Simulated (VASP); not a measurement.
# Gap, carriers and strain in K2Se, part 5 of 8

The runs below take K2Se at its given cell and follow the band edges through several levels. The start is a cell from a database of measured crystal structures.

VASP 6.6.1, plane waves and PAW; the level of theory is named at each step.

So far, least gap on mesh and path (eV): step 3 (bands on a dense mesh, LDA) 1.90; step 5 (bands with spin-orbit coupling, LDA, spin-orbit coupling) 1.81.

**7. Dielectric tensor, Born charges and zone-centre modes (continued)**

Level of this step: LDA; plane waves and PAW (K_sv, Se) (VASP).

From OUTCAR (step 7):

```text
   k-points           NKPTS =     47   k-points in BZ     NKDIM =     47   number of bands    NBANDS=     18

   NELECT =      24.0000    total number of electrons

  Total       -1.0124333     -1.0124333     -1.0124333      0.0000000     -0.0000000     -0.0000000
  in kB      -14.3460421    -14.3460421    -14.3460421      0.0000000     -0.0000000     -0.0000000
  external PRESSURE =     -14.3460421 kB  Pullay stress =       0.0000000 kB

 POSITION                                       TOTAL-FORCE (eV/Angst)
 -----------------------------------------------------------------------------------
      1.91900      1.91900      1.91900         0.000000      0.000000      0.000000
      5.75700      5.75700      5.75700        -0.000000     -0.000000     -0.000000
      0.00000      0.00000      0.00000        -0.000000     -0.000000      0.000000
 -----------------------------------------------------------------------------------
    total drift:                                0.000000      0.000000      0.000000

 MACROSCOPIC STATIC DIELECTRIC TENSOR (including local field effects in DFT)
 ------------------------------------------------------
           3.418083    -0.000000     0.000000
           0.000000     3.418083     0.000000
          -0.000000    -0.000000     3.418083
 ------------------------------------------------------

 PIEZOELECTRIC TENSOR (including local field effects)  for field in x, y, z        (C/m^2)
          XX          YY          ZZ          XY          YZ          ZX
  --------------------------------------------------------------------------------
  x     0.00000     0.00000     0.00000     0.00000     0.00000     0.00000
  y     0.00000     0.00000     0.00000     0.00000     0.00000     0.00000
  z     0.00000     0.00000     0.00000     0.00000     0.00000     0.00000

 BORN EFFECTIVE CHARGES (including local field effects) (in |e|, cummulative output)
 ---------------------------------------------------------------------------------
 ion    1
    1     0.95482     0.00000     0.00000
    2     0.00000     0.95482     0.00000
    3     0.00000     0.00000     0.95482
 ion    2
    1     0.95482     0.00000     0.00000
    2     0.00000     0.95482     0.00000
    3     0.00000     0.00000     0.95482
 ion    3
    1    -1.90964    -0.00000    -0.00000
    2    -0.00000    -1.90964    -0.00000
    3     0.00000     0.00000    -1.90964

 Eigenvectors and eigenvalues of the dynamical matrix
 ----------------------------------------------------

   1 f  =    3.398441 THz    21.353037 2PiTHz  113.359804 cm-1    14.054818 meV
             X         Y         Z           dx          dy          dz
      1.919000  1.919000  1.919000    -0.042938    0.526759    0.469767
      5.757000  5.757000  5.757000     0.042938   -0.526759   -0.469767
      0.000000  0.000000  0.000000    -0.000000    0.000000    0.000000

   2 f  =    3.398441 THz    21.353037 2PiTHz  113.359804 cm-1    14.054818 meV
             X         Y         Z           dx          dy          dz
      1.919000  1.919000  1.919000     0.705802    0.032046    0.028579
      5.757000  5.757000  5.757000    -0.705802   -0.032046   -0.028579
      0.000000  0.000000  0.000000    -0.000000   -0.000000    0.000000

   3 f  =    3.398441 THz    21.353037 2PiTHz  113.359804 cm-1    14.054818 meV
             X         Y         Z           dx          dy          dz
      1.919000  1.919000  1.919000    -0.000000   -0.470635    0.527733
      5.757000  5.757000  5.757000     0.000000    0.470635   -0.527733
      0.000000  0.000000  0.000000    -0.000000    0.000000    0.000000

   4 f  =    3.366201 THz    21.150467 2PiTHz  112.284389 cm-1    13.921484 meV
             X         Y         Z           dx          dy          dz
      1.919000  1.919000  1.919000     0.168672    0.472337    0.000000
      5.757000  5.757000  5.757000     0.168672    0.472337   -0.000000
      0.000000  0.000000  0.000000    -0.237062   -0.663850    0.000000

   5 f  =    3.366201 THz    21.150467 2PiTHz  112.284389 cm-1    13.921484 meV
             X         Y         Z           dx          dy          dz
      1.919000  1.919000  1.919000    -0.000000    0.000000   -0.501550
      5.757000  5.757000  5.757000    -0.000000    0.000000   -0.501550
      0.000000  0.000000  0.000000    -0.000000   -0.000000    0.704908

   6 f  =    3.366201 THz    21.150467 2PiTHz  112.284389 cm-1    13.921484 meV
             X         Y         Z           dx          dy          dz
      1.919000  1.919000  1.919000     0.472337   -0.168672   -0.000000
      5.757000  5.757000  5.757000     0.472337   -0.168672    0.000000
      0.000000  0.000000  0.000000    -0.663850    0.237062    0.000000

   7 f/i=    0.002267 THz     0.014246 2PiTHz    0.075628 cm-1     0.009377 meV
             X         Y         Z           dx          dy          dz
      1.919000  1.919000  1.919000    -0.079477    0.436068   -0.227983
      5.757000  5.757000  5.757000    -0.079477    0.436068   -0.227983
      0.000000  0.000000  0.000000    -0.113097    0.620534   -0.324424

   8 f/i=    0.002267 THz     0.014246 2PiTHz    0.075628 cm-1     0.009377 meV
             X         Y         Z           dx          dy          dz
      1.919000  1.919000  1.919000     0.490296    0.089760    0.000765
      5.757000  5.757000  5.757000     0.490296    0.089760    0.000765
      0.000000  0.000000  0.000000     0.697702    0.127731    0.001088

   9 f/i=    0.002267 THz     0.014246 2PiTHz    0.075628 cm-1     0.009377 meV
             X         Y         Z           dx          dy          dz
      1.919000  1.919000  1.919000    -0.041724    0.224133    0.443251
      5.757000  5.757000  5.757000    -0.041724    0.224133    0.443251
      0.000000  0.000000  0.000000    -0.059374    0.318947    0.630755

 MACROSCOPIC STATIC DIELECTRIC TENSOR IONIC CONTRIBUTION
 ------------------------------------------------------
           3.205388     0.000000     0.000000
          -0.000000     3.205388    -0.000000
           0.000000    -0.000000     3.205388
 ------------------------------------------------------

 ELASTIC MODULI CONTR FROM IONIC RELAXATION (kBar)
 Direction    XX          YY          ZZ          XY          YZ          ZX
 --------------------------------------------------------------------------------
 XX           0.0000      0.0000      0.0000      0.0000      0.0000      0.0000
 YY           0.0000      0.0000      0.0000      0.0000      0.0000      0.0000
 ZZ           0.0000      0.0000      0.0000      0.0000      0.0000      0.0000
 XY           0.0000      0.0000      0.0000    -13.3023     -0.0000      0.0000
 YZ           0.0000      0.0000      0.0000     -0.0000    -13.3023     -0.0000
 ZX           0.0000      0.0000      0.0000      0.0000     -0.0000    -13.3023
 --------------------------------------------------------------------------------

 PIEZOELECTRIC TENSOR IONIC CONTR  for field in x, y, z        (C/m^2)
          XX          YY          ZZ          XY          YZ          ZX
  --------------------------------------------------------------------------------
  x     0.00000     0.00000     0.00000     0.00000     0.00000    -0.00000
  y     0.00000     0.00000     0.00000     0.00000    -0.00000     0.00000
  z     0.00000     0.00000     0.00000     0.00000    -0.00000     0.00000

[... 7 parts as in an earlier step ...]

[... 3 further parts left out ...]
```

Energies printed during the response cycles are not total energies of the cell.

This step gave:

| Quantity | Value |
| --- | --- |
| bands | 18 |
| irreducible k-points | 47 |
| pressure of the cell | -1.435 GPa |
| largest force of the cell | 0 eV/Å |
| Fermi energy | -0.7779 eV |

Electronic dielectric tensor with local fields:

```
3.42 0.00 0.00
0.00 3.42 0.00
0.00 0.00 3.42
```

Ionic part of the static dielectric tensor:

```
3.21 0.00 0.00
0.00 3.21 0.00
0.00 0.00 3.21
```

Born effective charge (e), principal values of the symmetric part by kind of site:

```
atom  atoms with these values    low  middle   high   mean
  K1                        2   0.95    0.95   0.95   0.95
 Se3                        1  -1.91   -1.91  -1.91  -1.91
```

In full for Se3:

```
-1.91  0.00  0.00
 0.00 -1.91  0.00
 0.00  0.00 -1.91
```

Infrared lines, with heights relative to the strongest:

```
position (cm⁻¹)  lines merged  squared mode dipole, relative
            112             3                            100
            113             3                            0.0
```

Transverse limit, no LO-TO splitting. The modes at Γ (shares of kinetic energy by element, %):

```
mode  frequency (cm⁻¹)  symmetry      IR  K %  Se %
   1              -0.1  acoustic  3.8e-8   50    50
   2              -0.1  acoustic  3.8e-8   50    50
   3              -0.1  acoustic  3.8e-8   50    50
   4             112.3       T1u   0.093   50    50
   5             112.3       T1u   0.093   50    50
   6             112.3       T1u   0.093   50    50
   7             113.4       T2g       0  100     0
   8             113.4       T2g       0  100     0
   9             113.4       T2g       0  100     0
```

Displacements in mode 6 (112.3 cm⁻¹), the largest set to 1:
```
K1   0.36  1.00  0.00
K2   0.36  1.00  0.00
Se3 -0.35 -0.99  0.00
```

Displacements in mode 9 (113.4 cm⁻¹), the largest set to 1:
```
K1  -0.08  1.00  0.89
K2   0.08 -1.00 -0.89
Se3  0.00  0.00  0.00
```

**8. Bands on the mesh of the strain series**

The unstrained gap is taken on the mesh of the strained cells, so that mesh errors cancel.

Contents of INCAR:

```
SYSTEM = K2Se
PREC = Accurate
ENCUT = 400
EDIFF = 1E-06
NELM = 100
ISMEAR = 0
SIGMA = 0.02
LREAL = .FALSE.
ALGO = Normal
GGA = CA
NBANDS = 25
LORBIT = 11
LWAVE = .FALSE.
LCHARG = .FALSE.
KPAR = 4
ISIF = 2
```

Contents of POSCAR:

```
K2Se
1.0
    0.0000000000      3.8380000000      3.8380000000
    3.8380000000      0.0000000000      3.8380000000
    3.8380000000      3.8380000000      0.0000000000
K Se
2 1
Direct
    0.2500000000      0.2500000000      0.2500000000
    0.7500000000      0.7500000000      0.7500000000
    0.0000000000      0.0000000000      0.0000000000
```

Contents of KPOINTS:

```
Automatic mesh
0
Gamma
6 6 6
0 0 0
```

Contents of KPOINTS_OPT:

```
Line mode
16
Line-mode
Reciprocal
  0.00000000   0.00000000   0.00000000 GAMMA
  0.50000000   0.00000000   0.50000000 X

  0.50000000   0.00000000   0.50000000 X
  0.50000000   0.25000000   0.75000000 W

  0.50000000   0.25000000   0.75000000 W
  0.37500000   0.37500000   0.75000000 K

  0.37500000   0.37500000   0.75000000 K
  0.00000000   0.00000000   0.00000000 GAMMA

  0.00000000   0.00000000   0.00000000 GAMMA
  0.50000000   0.50000000   0.50000000 L

  0.50000000   0.50000000   0.50000000 L
  0.62500000   0.25000000   0.62500000 U

  0.62500000   0.25000000   0.62500000 U
  0.50000000   0.25000000   0.75000000 W

  0.50000000   0.25000000   0.75000000 W
  0.50000000   0.50000000   0.50000000 L

  0.50000000   0.50000000   0.50000000 L
  0.37500000   0.37500000   0.75000000 K

  0.62500000   0.25000000   0.62500000 U
  0.50000000   0.00000000   0.50000000 X
```

PAW data sets: K_sv and Se (LDA family, release 64).

Command:

```console
> mpirun -np 4 vasp_std
```

Output:

```text
[... set-up lines as in an earlier step ...]
 entering main loop
       N       E                     dE             d eps       ncg     rms          rms(c)
DAV:   1     0.135288252276E+03    0.13529E+03   -0.90288E+03   800   0.673E+02
DAV:   2    -0.114444567999E+00   -0.13540E+03   -0.12972E+03   947   0.236E+02
DAV:   3    -0.106540246836E+02   -0.10540E+02   -0.10482E+02  1448   0.449E+01
DAV:   4    -0.109200471156E+02   -0.26602E+00   -0.26578E+00  1127   0.680E+00
DAV:   5    -0.109265830826E+02   -0.65360E-02   -0.65352E-02  1256   0.809E-01    0.504E+00
DAV:   6    -0.997218264118E+01    0.95440E+00   -0.14942E+00  1120   0.438E+00    0.426E+00
DAV:   7    -0.986971897948E+01    0.10246E+00   -0.60113E-01  1054   0.209E+00    0.266E+00
DAV:   8    -0.987200224320E+01   -0.22833E-02   -0.15889E-01   937   0.132E+00    0.686E-01
DAV:   9    -0.986002882759E+01    0.11973E-01   -0.56359E-02   955   0.628E-01    0.224E-01
DAV:  10    -0.986185791134E+01   -0.18291E-02   -0.75798E-03   951   0.290E-01    0.118E-01
DAV:  11    -0.986117002038E+01    0.68789E-03   -0.31928E-03  1004   0.153E-01    0.547E-02
DAV:  12    -0.986119939285E+01   -0.29372E-04   -0.30405E-04  1040   0.508E-02    0.404E-02
DAV:  13    -0.986120864282E+01   -0.92500E-05   -0.57577E-05   968   0.188E-02    0.787E-03
DAV:  14    -0.986120710099E+01    0.15418E-05   -0.10536E-05   990   0.915E-03    0.372E-03
DAV:  15    -0.986120717863E+01   -0.77643E-07   -0.63875E-07   696   0.254E-03
   1 F= -.98612072E+01 E0= -.98612072E+01  d E =-.122388E-41
 Start KPOINTS_OPT (optional k-point list driver)
k-point batch [1-16\160]
       N       E                     dE             ncg
DAV:   1    -0.270473854843E+04   -0.73653E+04      800
DAV:   2    -0.479503141819E+04   -0.20903E+04      949
DAV:   3    -0.495335244972E+04   -0.15832E+03     1495
DAV:   4    -0.495789891484E+04   -0.45465E+01     1102
DAV:   5    -0.495806087081E+04   -0.16196E+00     1318
DAV:   6    -0.495806182897E+04   -0.95816E-03     1055
DAV:   7    -0.495806184709E+04   -0.18122E-04     1367
DAV:   8    -0.495806184745E+04   -0.36515E-06      912
[...]
k-point batch [145-160\160]
       N       E                     dE             ncg
DAV:   1    -0.264712887931E+04   -0.11815E+05      800
DAV:   2    -0.478925155720E+04   -0.21421E+04      936
DAV:   3    -0.495571593338E+04   -0.16646E+03     1424
DAV:   4    -0.496160468600E+04   -0.58888E+01     1208
DAV:   5    -0.496172903853E+04   -0.12435E+00     1254
DAV:   6    -0.496173117785E+04   -0.21393E-02     1200
DAV:   7    -0.496173119929E+04   -0.21437E-04     1253
DAV:   8    -0.496173119978E+04   -0.48825E-06     1024
```

It took 74 s on 4 MPI ranks of AMD EPYC 7R43, shared host; peak memory 0.7 GiB; 4.9 min of CPU time.

OUTCAR, selected parts (step 8):

```text
   k-points           NKPTS =     16   k-points in BZ     NKDIM =     16   number of bands    NBANDS=     25

   NELECT =      24.0000    total number of electrons

 E-fermi :  -0.6808

 k-point     1 :       0.0000    0.0000    0.0000
  band No.  band energies     occupation
    ...
      8     -13.4366      2.00000
      9     -10.9298      2.00000
     10      -1.0102      2.00000
     11      -1.0102      2.00000
     12      -1.0102      2.00000
     13       1.0355      0.00000
     14       4.2792      0.00000
     15       4.2792      0.00000
     16       6.2927      0.00000
     17       6.2927      0.00000
    ...

  Total       -1.0132061     -1.0132061     -1.0132061     -0.0000000     -0.0000000      0.0000000
  in kB      -14.3569929    -14.3569929    -14.3569929     -0.0000000     -0.0000000      0.0000000
  external PRESSURE =     -14.3569929 kB  Pullay stress =       0.0000000 kB

 POSITION                                       TOTAL-FORCE (eV/Angst)
 -----------------------------------------------------------------------------------
      1.91900      1.91900      1.91900        -0.000000     -0.000000     -0.000000
      5.75700      5.75700      5.75700         0.000000      0.000000      0.000000
      0.00000      0.00000      0.00000         0.000000     -0.000000      0.000000
 -----------------------------------------------------------------------------------
    total drift:                                0.000000      0.000000      0.000000

  FREE ENERGIE OF THE ION-ELECTRON SYSTEM (eV)
  ---------------------------------------------------
  free  energy   TOTEN  =        -9.8612071786 eV

  energy  without entropy=       -9.8612071786  energy(sigma->0) =       -9.86120718

[... 8 parts as in an earlier step ...]

[... 8 further parts left out ...]
```

This step gave:

```
SCF cycles                        : 15
bands                             : 25
irreducible k-points              : 16
free energy (TOTEN)               : -9.861 eV
Fermi energy                      : -0.6808 eV
pressure                          : -1.436 GPa
least gap on mesh and path        : 1.904 eV
least direct gap on mesh and path : 2.046 eV
```

The electronic bands at the labelled points (eV, zero at the valence-band top; v1 is the highest filled band, c1 the lowest empty one):

```
          point     v3     v2     v1    c1    c2    c3    c4
              Γ  -0.14  -0.14  -0.14  1.90  5.15  5.15  7.16
0.47 of the way  -0.58  -0.08  -0.08  3.18  4.64  5.52  5.97
              X  -0.81   0.00   0.00  3.19  4.74  6.20  6.33
0.47 of the way  -0.71  -0.11  -0.01  3.29  4.88  5.95  6.39
              W  -0.42  -0.42  -0.02  3.43  5.33  5.33  6.14
0.47 of the way  -0.55  -0.30  -0.02  3.43  5.08  5.63  6.17
              K  -0.60  -0.24   0.00  3.44  4.94  5.93  6.21
0.47 of the way  -0.56  -0.15  -0.06  3.52  4.91  5.20  6.19
              Γ  -0.14  -0.14  -0.14  1.90  5.15  5.15  7.16
0.47 of the way  -0.50  -0.09  -0.09  2.90  5.19  5.19  6.12
              L  -0.70  -0.03  -0.03  4.28  4.51  5.36  5.36
0.53 of the way  -0.59  -0.22  -0.02  3.89  4.76  5.60  5.63
              U  -0.60  -0.24   0.00  3.44  4.94  5.93  6.21
0.47 of the way  -0.56  -0.29  -0.01  3.44  5.05  5.68  6.18
              W  -0.42  -0.42  -0.02  3.43  5.33  5.33  6.14
0.47 of the way  -0.56  -0.26  -0.02  3.78  4.90  5.53  5.72
              L  -0.70  -0.03  -0.03  4.28  4.51  5.36  5.36
0.47 of the way  -0.61  -0.18  -0.02  3.98  4.67  5.57  5.59
              K  -0.60  -0.24   0.00  3.44  4.94  5.93  6.21
      jump to U  -0.60  -0.24   0.00  3.44  4.94  5.93  6.21
0.47 of the way  -0.74  -0.08   0.00  3.26  4.82  6.16  6.23
              X  -0.81   0.00   0.00  3.19  4.74  6.20  6.33
```

Of the projections kept (K, Se), the largest for each band there; the rest of the weight can lie on other orbitals:

```
point       v3       v2       v1      c1       c2      c3       c4
    Γ  Se 0.93  Se 0.93  Se 0.93  K 0.51   K 0.94  K 0.94   K 0.71
    X  Se 0.90  Se 0.92  Se 0.92  K 0.91   K 0.91  K 1.00  Se 0.65
    W  Se 0.91  Se 0.91  Se 0.91  K 0.79   K 0.70  K 0.70   K 0.86
    K  Se 0.90  Se 0.90  Se 0.92  K 0.79   K 0.76  K 0.50   K 0.90
    Γ  Se 0.93  Se 0.93  Se 0.93  K 0.51   K 0.94  K 0.94   K 0.71
    L  Se 0.88  Se 0.93  Se 0.93  K 0.68  Se 0.61  K 0.91   K 0.91
```

The value for the least gap on mesh and path stays at 1.90 eV, as in step 3 (changed since: k-mesh 6×6×6 and points per path segment 16).

(Part 5 of 8 ends here.)

[Lines on the potential files, build, host, timing and source positions are cut from VASP's logs without a mark.]

[Logs are printed without paths, hosts, clocks, repeated set-up lines and the standing remarks that a program may print on its own settings, such as how far it seeks lower states.]

[Hosts, paths, dates, database ids (printed as entryN), source tags and the programs' standing remarks are cut or masked in the printed files.]

[In band tables of VASP the shares of atoms and orbitals are scaled to a sum of 1 inside the atoms' spheres.]
